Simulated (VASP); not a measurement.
# TaCr3: accuracy against cost in the speed settings and plane-wave cutoff, part 5 of 7

A convergence test on TaCr3: the speed settings and plane-wave cutoff. The atoms are off their equilibrium sites, so that forces can be compared too. The series runs use PBE, on a cell relaxed with PBE. The cell is invented: it takes the structure of a Materials Project entry for TaCo3 (space group 194 there), with some of its atoms replaced by other elements, volume scaled by an estimate. It may not be a known or stable phase.

VASP 6.6.1; PBE, spin-polarised from a ferromagnetic start; plane waves and PAW (Ta_pv, Cr_pv); invented cell.

Still holding for the runs below: The k-mesh is coarse for a metal.

So far. Step 10 (Speed settings: LREAL = Auto): Against the first of the series the energy moves by -0.21 meV an atom while the pressure stays within 0.01 GPa, after 33 cycles in 2.3 min. Step 11 (Speed settings: NSIM = 1): Against the first of the series the energy stays within 0.01 meV an atom and the pressure within 0.01 GPa, after 33 cycles in 80 s.

## 12. Speed settings: NSIM = 8

INCAR

```
SYSTEM = TaCr3
PREC = Accurate
ENCUT = 400
EDIFF = 1E-06
NELM = 100
ISMEAR = -1
SIGMA = 0.05
LREAL = .FALSE.
ALGO = Normal
GGA = PE
NBANDS = 62
ISPIN = 2
MAGMOM = 0 0 3 3 3 3 3 3
LMAXMIX = 4
LORBIT = 11
LWAVE = .FALSE.
LCHARG = .FALSE.
KPAR = 8
ISIF = 2
NSIM = 8
```

POSCAR

```
TaCr3
1.0
    5.1897515305      0.0000000324      0.0000000000
   -2.5948762083      4.4944565750      0.0000000000
    0.0000000000      0.0000000000      4.6673552580
Ta Cr
2 6
Direct
    0.6576480000      0.3186990000      0.7425830000
    0.3286700000      0.6723300000      0.2467230000
    0.1591640000      0.3184660000      0.7370380000
    0.6631520000      0.8313000000      0.7499650000
    0.1666330000      0.8329500000      0.7411540000
    0.8427470000      0.6739500000      0.2500490000
    0.3136970000      0.1540430000      0.2518760000
    0.8341040000      0.1569090000      0.2563980000
```

KPOINTS

```
Automatic mesh
0
Gamma
5 5 5
0 0 0
```

PAW data sets: Ta_pv and Cr_pv (PBE family, release 64).

The run is started by

```console
> mpirun -np 8 vasp_std
```

Log:

```text
[... set-up lines as in an earlier step ...]
 entering main loop
       N       E                     dE             d eps       ncg     rms          rms(c)
DAV:   1     0.100457417784E+04    0.10046E+04   -0.47596E+04 15624   0.153E+03
DAV:   2    -0.281483484777E+02   -0.10327E+04   -0.10053E+04 15960   0.495E+02
DAV:   3    -0.819063372612E+02   -0.53758E+02   -0.51862E+02 20346   0.119E+02
DAV:   4    -0.832614540216E+02   -0.13551E+01   -0.13348E+01 17978   0.178E+01
[...]
DAV:  31    -0.770027230111E+02   -0.26914E-05   -0.17050E-05 19596   0.259E-02    0.671E-03
DAV:  32    -0.770027241048E+02   -0.10938E-05   -0.46365E-06 17980   0.154E-02    0.628E-03
DAV:  33    -0.770027249307E+02   -0.82586E-06   -0.25434E-06 13666   0.125E-02
   1 F= -.77002725E+02 E0= -.76946876E+02  d E =-.111697E+00  mag=     0.0023
```

Run time: 96 s. Hardware: 8 MPI ranks of Intel Xeon 6975P-C (Granite Rapids), shared host; peak memory 4.4 GiB; 13 min of CPU time.

Parts of OUTCAR (step 12):

```text
  Total        1.5361037      0.4410644     -0.1755337     -0.3244231     -0.1330541     -0.3015220
  in kB       22.6066655      6.4910953     -2.5833104     -4.7744980     -1.9581420     -4.4374659
  external PRESSURE =       8.8381502 kB  Pullay stress =       0.0000000 kB

 POSITION                                       TOTAL-FORCE (eV/Angst)
 -----------------------------------------------------------------------------------
      2.58605      1.43238      3.46590         0.122344      0.777565      0.696816
     -0.03890      3.02176      1.15154         0.767317     -0.440892     -0.424012
     -0.00036      1.43133      3.44002        -0.026411     -0.333750      0.524715
      1.28447      3.73624      3.50035         0.636702     -0.251494      0.108464
     -1.29662      3.74366      3.45923        -0.757558     -0.333488      0.359631
      2.62483      3.02904      1.16707        -0.610849     -0.115015     -0.256812
      1.22829      0.69234      1.17559        -0.398319      0.566126     -0.489559
      3.92163      0.70522      1.19670         0.266775      0.130947     -0.519242
 -----------------------------------------------------------------------------------
    total drift:                                0.000134     -0.000257      0.002631

  FREE ENERGIE OF THE ION-ELECTRON SYSTEM (eV)
  ---------------------------------------------------
  free  energy   TOTEN  =       -77.0027249307 eV

  energy  without entropy=      -76.8910280185  energy(sigma->0) =      -76.94687647

 magnetization (x)
# of ion       s       p       d       tot
------------------------------------------
    1       -0.000   0.000  -0.000  -0.000
    2       -0.000  -0.000   0.000   0.000
    3       -0.000  -0.000  -0.007  -0.007
    4        0.000   0.000   0.012   0.013
    5       -0.000  -0.000  -0.003  -0.003
    6       -0.000  -0.000  -0.011  -0.011
    7        0.000   0.000   0.008   0.008
    8        0.000   0.000   0.002   0.002
--------------------------------------------------
tot          0.000   0.000   0.002   0.002

[... 2 parts as in an earlier step ...]

[... 1 further part left out ...]
[key lines of the parts left out:]
E-fermi :   8.6849
```

Against the first of the series the energy stays within 0.01 meV an atom and the pressure within 0.01 GPa, after 33 cycles in 96 s.

## 13. Speed settings: ALGO = Fast

Edit INCAR of step 12 so:

```diff
@@ -8,3 +8,3 @@
 LREAL = .FALSE.
-ALGO = Normal
+ALGO = Fast
 GGA = PE
@@ -19,2 +19 @@
 ISIF = 2
-NSIM = 8
```

POSCAR is that of step 12.

KPOINTS is that of step 12.

The run is started by

```console
> mpirun -np 8 vasp_std
```

Log:

```text
[... set-up lines as in an earlier step ...]
 entering main loop
       N       E                     dE             d eps       ncg     rms          rms(c)
[... 5 cycles as in an earlier step ...]
RMM:   6    -0.808290843812E+02    0.24740E+01   -0.97507E+01 17227   0.487E+01    0.211E+01
RMM:   7    -0.781754680307E+02    0.26536E+01   -0.18311E+01 15641   0.229E+01    0.186E+01
RMM:   8    -0.778035119797E+02    0.37196E+00   -0.49704E+00 16219   0.103E+01    0.154E+01
RMM:   9    -0.770417907584E+02    0.76172E+00   -0.33435E+00 16956   0.834E+00    0.690E+00
[...]
RMM:  31    -0.770027147925E+02   -0.63508E-05   -0.12662E-04 23569   0.275E-02    0.911E-03
RMM:  32    -0.770027185067E+02   -0.37142E-05   -0.25750E-05 19484   0.146E-02    0.577E-03
RMM:  33    -0.770027193327E+02   -0.82596E-06   -0.91397E-06 18089   0.812E-03
   1 F= -.77002719E+02 E0= -.76946870E+02  d E =-.111699E+00  mag=     0.0015
```

Wall time 86 s (8 MPI ranks); peak memory 4.3 GiB; 11 min of CPU time.

From OUTCAR (step 13):

```text
  Total        1.5303902      0.4350856     -0.1811267     -0.3245148     -0.1330843     -0.3015441
  in kB       22.5225796      6.4031057     -2.6656213     -4.7758471     -1.9585869     -4.4377902
  external PRESSURE =       8.7533547 kB  Pullay stress =       0.0000000 kB

 POSITION                                       TOTAL-FORCE (eV/Angst)
 -----------------------------------------------------------------------------------
      2.58605      1.43238      3.46590         0.122351      0.777564      0.696832
     -0.03890      3.02176      1.15154         0.767303     -0.440902     -0.424034
     -0.00036      1.43133      3.44002        -0.026450     -0.333700      0.524745
      1.28447      3.73624      3.50035         0.636678     -0.251515      0.108472
     -1.29662      3.74366      3.45923        -0.757557     -0.333519      0.359660
      2.62483      3.02904      1.16707        -0.610827     -0.115064     -0.256818
      1.22829      0.69234      1.17559        -0.398253      0.566177     -0.489584
      3.92163      0.70522      1.19670         0.266754      0.130959     -0.519273
 -----------------------------------------------------------------------------------
    total drift:                                0.000160     -0.000242      0.002639

  FREE ENERGIE OF THE ION-ELECTRON SYSTEM (eV)
  ---------------------------------------------------
  free  energy   TOTEN  =       -77.0027193327 eV

  energy  without entropy=      -76.8910207092  energy(sigma->0) =      -76.94687002

 magnetization (x)
# of ion       s       p       d       tot
------------------------------------------
    1       -0.000   0.000  -0.000  -0.000
    2       -0.000   0.000   0.000   0.000
    3       -0.000  -0.000  -0.003  -0.003
    4        0.000   0.000   0.008   0.009
    5       -0.000  -0.000  -0.004  -0.004
    6       -0.000  -0.000  -0.005  -0.005
    7       -0.000  -0.000  -0.000  -0.000
    8        0.000   0.000   0.004   0.004
--------------------------------------------------
tot          0.000   0.000   0.001   0.001

[... 2 parts as in an earlier step ...]

[... 1 further part left out ...]
[key lines of the parts left out:]
E-fermi :   8.6849
```

Against the first of the series the energy stays within 0.01 meV an atom; the pressure moves by -0.01 GPa, after 33 cycles in 86 s.

## 14. Speed settings: ISYM = 0

Edit INCAR of step 13 so:

```diff
@@ -8,3 +8,3 @@
 LREAL = .FALSE.
-ALGO = Fast
+ALGO = Normal
 GGA = PE
@@ -19 +19,2 @@
 ISIF = 2
+ISYM = 0
```

POSCAR is that of step 13.

KPOINTS is that of step 13.

The run is started by

```console
> mpirun -np 8 vasp_std
```

Log:

```text
[... set-up lines as in an earlier step ...]
 entering main loop
       N       E                     dE             d eps       ncg     rms          rms(c)
[... 5 cycles as in an earlier step ...]
DAV:   6    -0.832206536883E+02    0.82452E-01   -0.13781E+02 21020   0.590E+01    0.246E+01
DAV:   7    -0.799424271952E+02    0.32782E+01   -0.66590E+01 21384   0.430E+01    0.240E+01
DAV:   8    -0.781461660296E+02    0.17963E+01   -0.23495E+01 21508   0.265E+01    0.155E+01
[... 1 cycle as in an earlier step ...]
DAV:  10    -0.770255503016E+02    0.10596E+00   -0.19736E+00 21512   0.908E+00    0.550E+00
DAV:  11    -0.769538752709E+02    0.71675E-01   -0.53878E-01 21186   0.501E+00    0.213E+00
DAV:  12    -0.770400393160E+02   -0.86164E-01   -0.28641E-01 21448   0.422E+00    0.354E+00
DAV:  13    -0.769882761270E+02    0.51763E-01   -0.26885E-01 21750   0.385E+00    0.107E+00
[...]
DAV:  31    -0.770027228260E+02   -0.31698E-05   -0.20229E-05 17400   0.309E-02    0.710E-03
DAV:  32    -0.770027241176E+02   -0.12915E-05   -0.38902E-06 15832   0.114E-02    0.646E-03
DAV:  33    -0.770027249247E+02   -0.80710E-06   -0.15271E-06 10116   0.972E-03
   1 F= -.77002725E+02 E0= -.76946877E+02  d E =-.111696E+00  mag=     0.0013
```

Elapsed: 80 s, on 8 MPI ranks; peak memory 4.3 GiB.

From OUTCAR (step 14):

```text
  Total        1.5343655      0.4393125     -0.1776885     -0.3244542     -0.1330511     -0.3015199
  in kB       22.5810837      6.4653132     -2.6150222     -4.7749564     -1.9580986     -4.4374338
  external PRESSURE =       8.8104582 kB  Pullay stress =       0.0000000 kB

  FREE ENERGIE OF THE ION-ELECTRON SYSTEM (eV)
  ---------------------------------------------------
  free  energy   TOTEN  =       -77.0027249247 eV

[... 5 parts as in an earlier step ...]

[... 1 further part left out ...]
[key lines of the parts left out:]
E-fermi :   8.6849
```

Against the first of the series the energy stays within 0.01 meV an atom and the pressure within 0.01 GPa, after 33 cycles in 80 s.

## 15. Speed settings: PREC = Normal

Edit INCAR of step 14 so:

```diff
@@ -1,3 +1,3 @@
 SYSTEM = TaCr3
-PREC = Accurate
+PREC = Normal
 ENCUT = 400
@@ -19,2 +19 @@
 ISIF = 2
-ISYM = 0
```

POSCAR is that of step 14.

KPOINTS is that of step 14.

The run is started by

```console
> mpirun -np 8 vasp_std
```

Log:

```text
[... set-up lines as in an earlier step ...]
 entering main loop
       N       E                     dE             d eps       ncg     rms          rms(c)
DAV:   1     0.113790083532E+04    0.11379E+04   -0.45526E+04 15944   0.153E+03
DAV:   2    -0.102976253896E+01   -0.11389E+04   -0.11016E+04 15648   0.515E+02
DAV:   3    -0.799225796426E+02   -0.78893E+02   -0.73864E+02 20000   0.140E+02
DAV:   4    -0.832084884260E+02   -0.32859E+01   -0.32063E+01 19016   0.252E+01
[...]
DAV:  31    -0.770027059032E+02   -0.31699E-05   -0.20258E-05 17384   0.309E-02    0.710E-03
DAV:  32    -0.770027071939E+02   -0.12907E-05   -0.38845E-06 15824   0.114E-02    0.646E-03
DAV:  33    -0.770027079989E+02   -0.80498E-06   -0.15262E-06 10116   0.973E-03
   1 F= -.77002708E+02 E0= -.76946860E+02  d E =-.111697E+00  mag=     0.0013
```

The job ended after 56 s (8 MPI ranks; peak memory 3.8 GiB).

From OUTCAR (step 15):

```text
  Total        1.5370545      0.4405489     -0.1746876     -0.3248685     -0.1332883     -0.3018269
  in kB       22.6206575      6.4835085     -2.5708571     -4.7810535     -1.9615886     -4.4419520
  external PRESSURE =       8.8444363 kB  Pullay stress =       0.0000000 kB

 POSITION                                       TOTAL-FORCE (eV/Angst)
 -----------------------------------------------------------------------------------
      2.58605      1.43238      3.46590         0.122247      0.777259      0.697930
     -0.03890      3.02176      1.15154         0.767321     -0.441076     -0.422757
     -0.00036      1.43133      3.44002        -0.026312     -0.333569      0.522013
      1.28447      3.73624      3.50035         0.636363     -0.252104      0.109622
     -1.29662      3.74366      3.45923        -0.757378     -0.333812      0.361895
      2.62483      3.02904      1.16707        -0.611867     -0.114637     -0.255767
      1.22829      0.69234      1.17559        -0.397584      0.566642     -0.490700
      3.92163      0.70522      1.19670         0.267210      0.131297     -0.522236
 -----------------------------------------------------------------------------------
    total drift:                               -0.001163      0.001276     -0.006243

  FREE ENERGIE OF THE ION-ELECTRON SYSTEM (eV)
  ---------------------------------------------------
  free  energy   TOTEN  =       -77.0027079989 eV

  energy  without entropy=      -76.8910113121  energy(sigma->0) =      -76.94685966

[... 3 parts as in an earlier step ...]

[... 1 further part left out ...]
[key lines of the parts left out:]
E-fermi :   8.6849
```

Against the first of the series the energy stays within 0.01 meV an atom and the pressure within 0.01 GPa, after 33 cycles in 56 s.

## 16. Speed settings: LPLANE off

Edit INCAR of step 15 so:

```diff
@@ -1,3 +1,3 @@
 SYSTEM = TaCr3
-PREC = Normal
+PREC = Accurate
 ENCUT = 400
@@ -19 +19,2 @@
 ISIF = 2
+LPLANE = .FALSE.
```

POSCAR is that of step 15.

KPOINTS is that of step 15.

The run is started by

```console
> mpirun -np 8 vasp_std
```

Log:

```text
[... set-up lines as in an earlier step ...]
 entering main loop
       N       E                     dE             d eps       ncg     rms          rms(c)
[... 33 cycles as in an earlier step ...]
   1 F= -.77002725E+02 E0= -.76946877E+02  d E =-.111696E+00  mag=     0.0013
```

Wall time 78 s (8 MPI ranks); peak memory 4.4 GiB; 10 min of CPU time.

From OUTCAR (step 16):

```text
[... 7 parts as in an earlier step ...]

[... 1 further part left out ...]
[key lines of the parts left out:]
E-fermi :   8.6849
```

Against the first of the series the energy stays within 0.01 meV an atom and the pressure within 0.01 GPa, after 33 cycles in 78 s.

## 17. The speed settings series as a table

This step: convergence of PBE results with the speed; plane waves and PAW; invented cell (VASP 6.6.1).

No new run; the numbers come from the runs before.

Differences are taken from the run with PREC = Normal. Results of the series, by row:

| setting | status | energy less the reference (meV/atom) | pressure (GPa) | largest force difference (meV/Å) | moment (μB) | SCF cycles | wall time (s) |
| --- | --- | --- | --- | --- | --- | --- | --- |
| KPAR = 1, NCORE = 1 | converged | -0.002156 | 0.8807 | 2.996 | 0.002034 | 34 | 96 |
| KPAR = 1, NCORE = 2 | converged | -0.002156 | 0.8807 | 2.996 | 0.002034 | 34 | 102 |
| KPAR = 1, NCORE = 8 | converged | -0.002136 | 0.881 | 2.985 | 0.001496 | 33 | 111 |
| KPAR = 2, NCORE = 1 | converged | -0.002156 | 0.8807 | 2.996 | 0.002034 | 34 | 87 |
| KPAR = 2, NCORE = 4 | converged | -0.002136 | 0.881 | 2.985 | 0.001496 | 33 | 90 |
| KPAR = 8, NCORE = 1 | converged | -0.002136 | 0.881 | 2.985 | 0.001496 | 33 | 79 |
| LREAL = Auto | converged | -0.2141 | 0.8786 | 4.245 | 0.001512 | 33 | 137 |
| NSIM = 1 | converged | -0.001896 | 0.8829 | 3.004 | 4.88e-4 | 33 | 80 |
| NSIM = 8 | converged | -0.002101 | 0.8838 | 2.994 | 0.002237 | 33 | 96 |
| ALGO = Fast | converged | -0.001295 | 0.8753 | 2.963 | 0.001097 | 33 | 86 |
| ISYM = 0 | converged | -0.002136 | 0.881 | 2.985 | 0.001496 | 33 | 80 |
| PREC = Normal | converged | 0 | 0.8844 | 0 | 0.001498 | 33 | 56 |
| LPLANE = .FALSE. | converged | -0.002136 | 0.881 | 2.985 | 0.001496 | 33 | 78 |

(Continued in part 6 of 7.)

[Lines on the potential files, build, host, timing and source positions are cut from VASP's logs without a mark.]

[Logs are printed without paths, hosts, clocks, repeated set-up lines and the standing remarks that a program may print on its own settings, such as how far it seeks lower states.]

[Hosts, paths, dates, database ids (printed as entryN), source tags and the programs' standing remarks are cut or masked in the printed files.]

[A measured line is paired with the nearest computed mode of its activity, which favours agreement.]

[In band tables of VASP the shares of atoms and orbitals are scaled to a sum of 1 inside the atoms' spheres.]
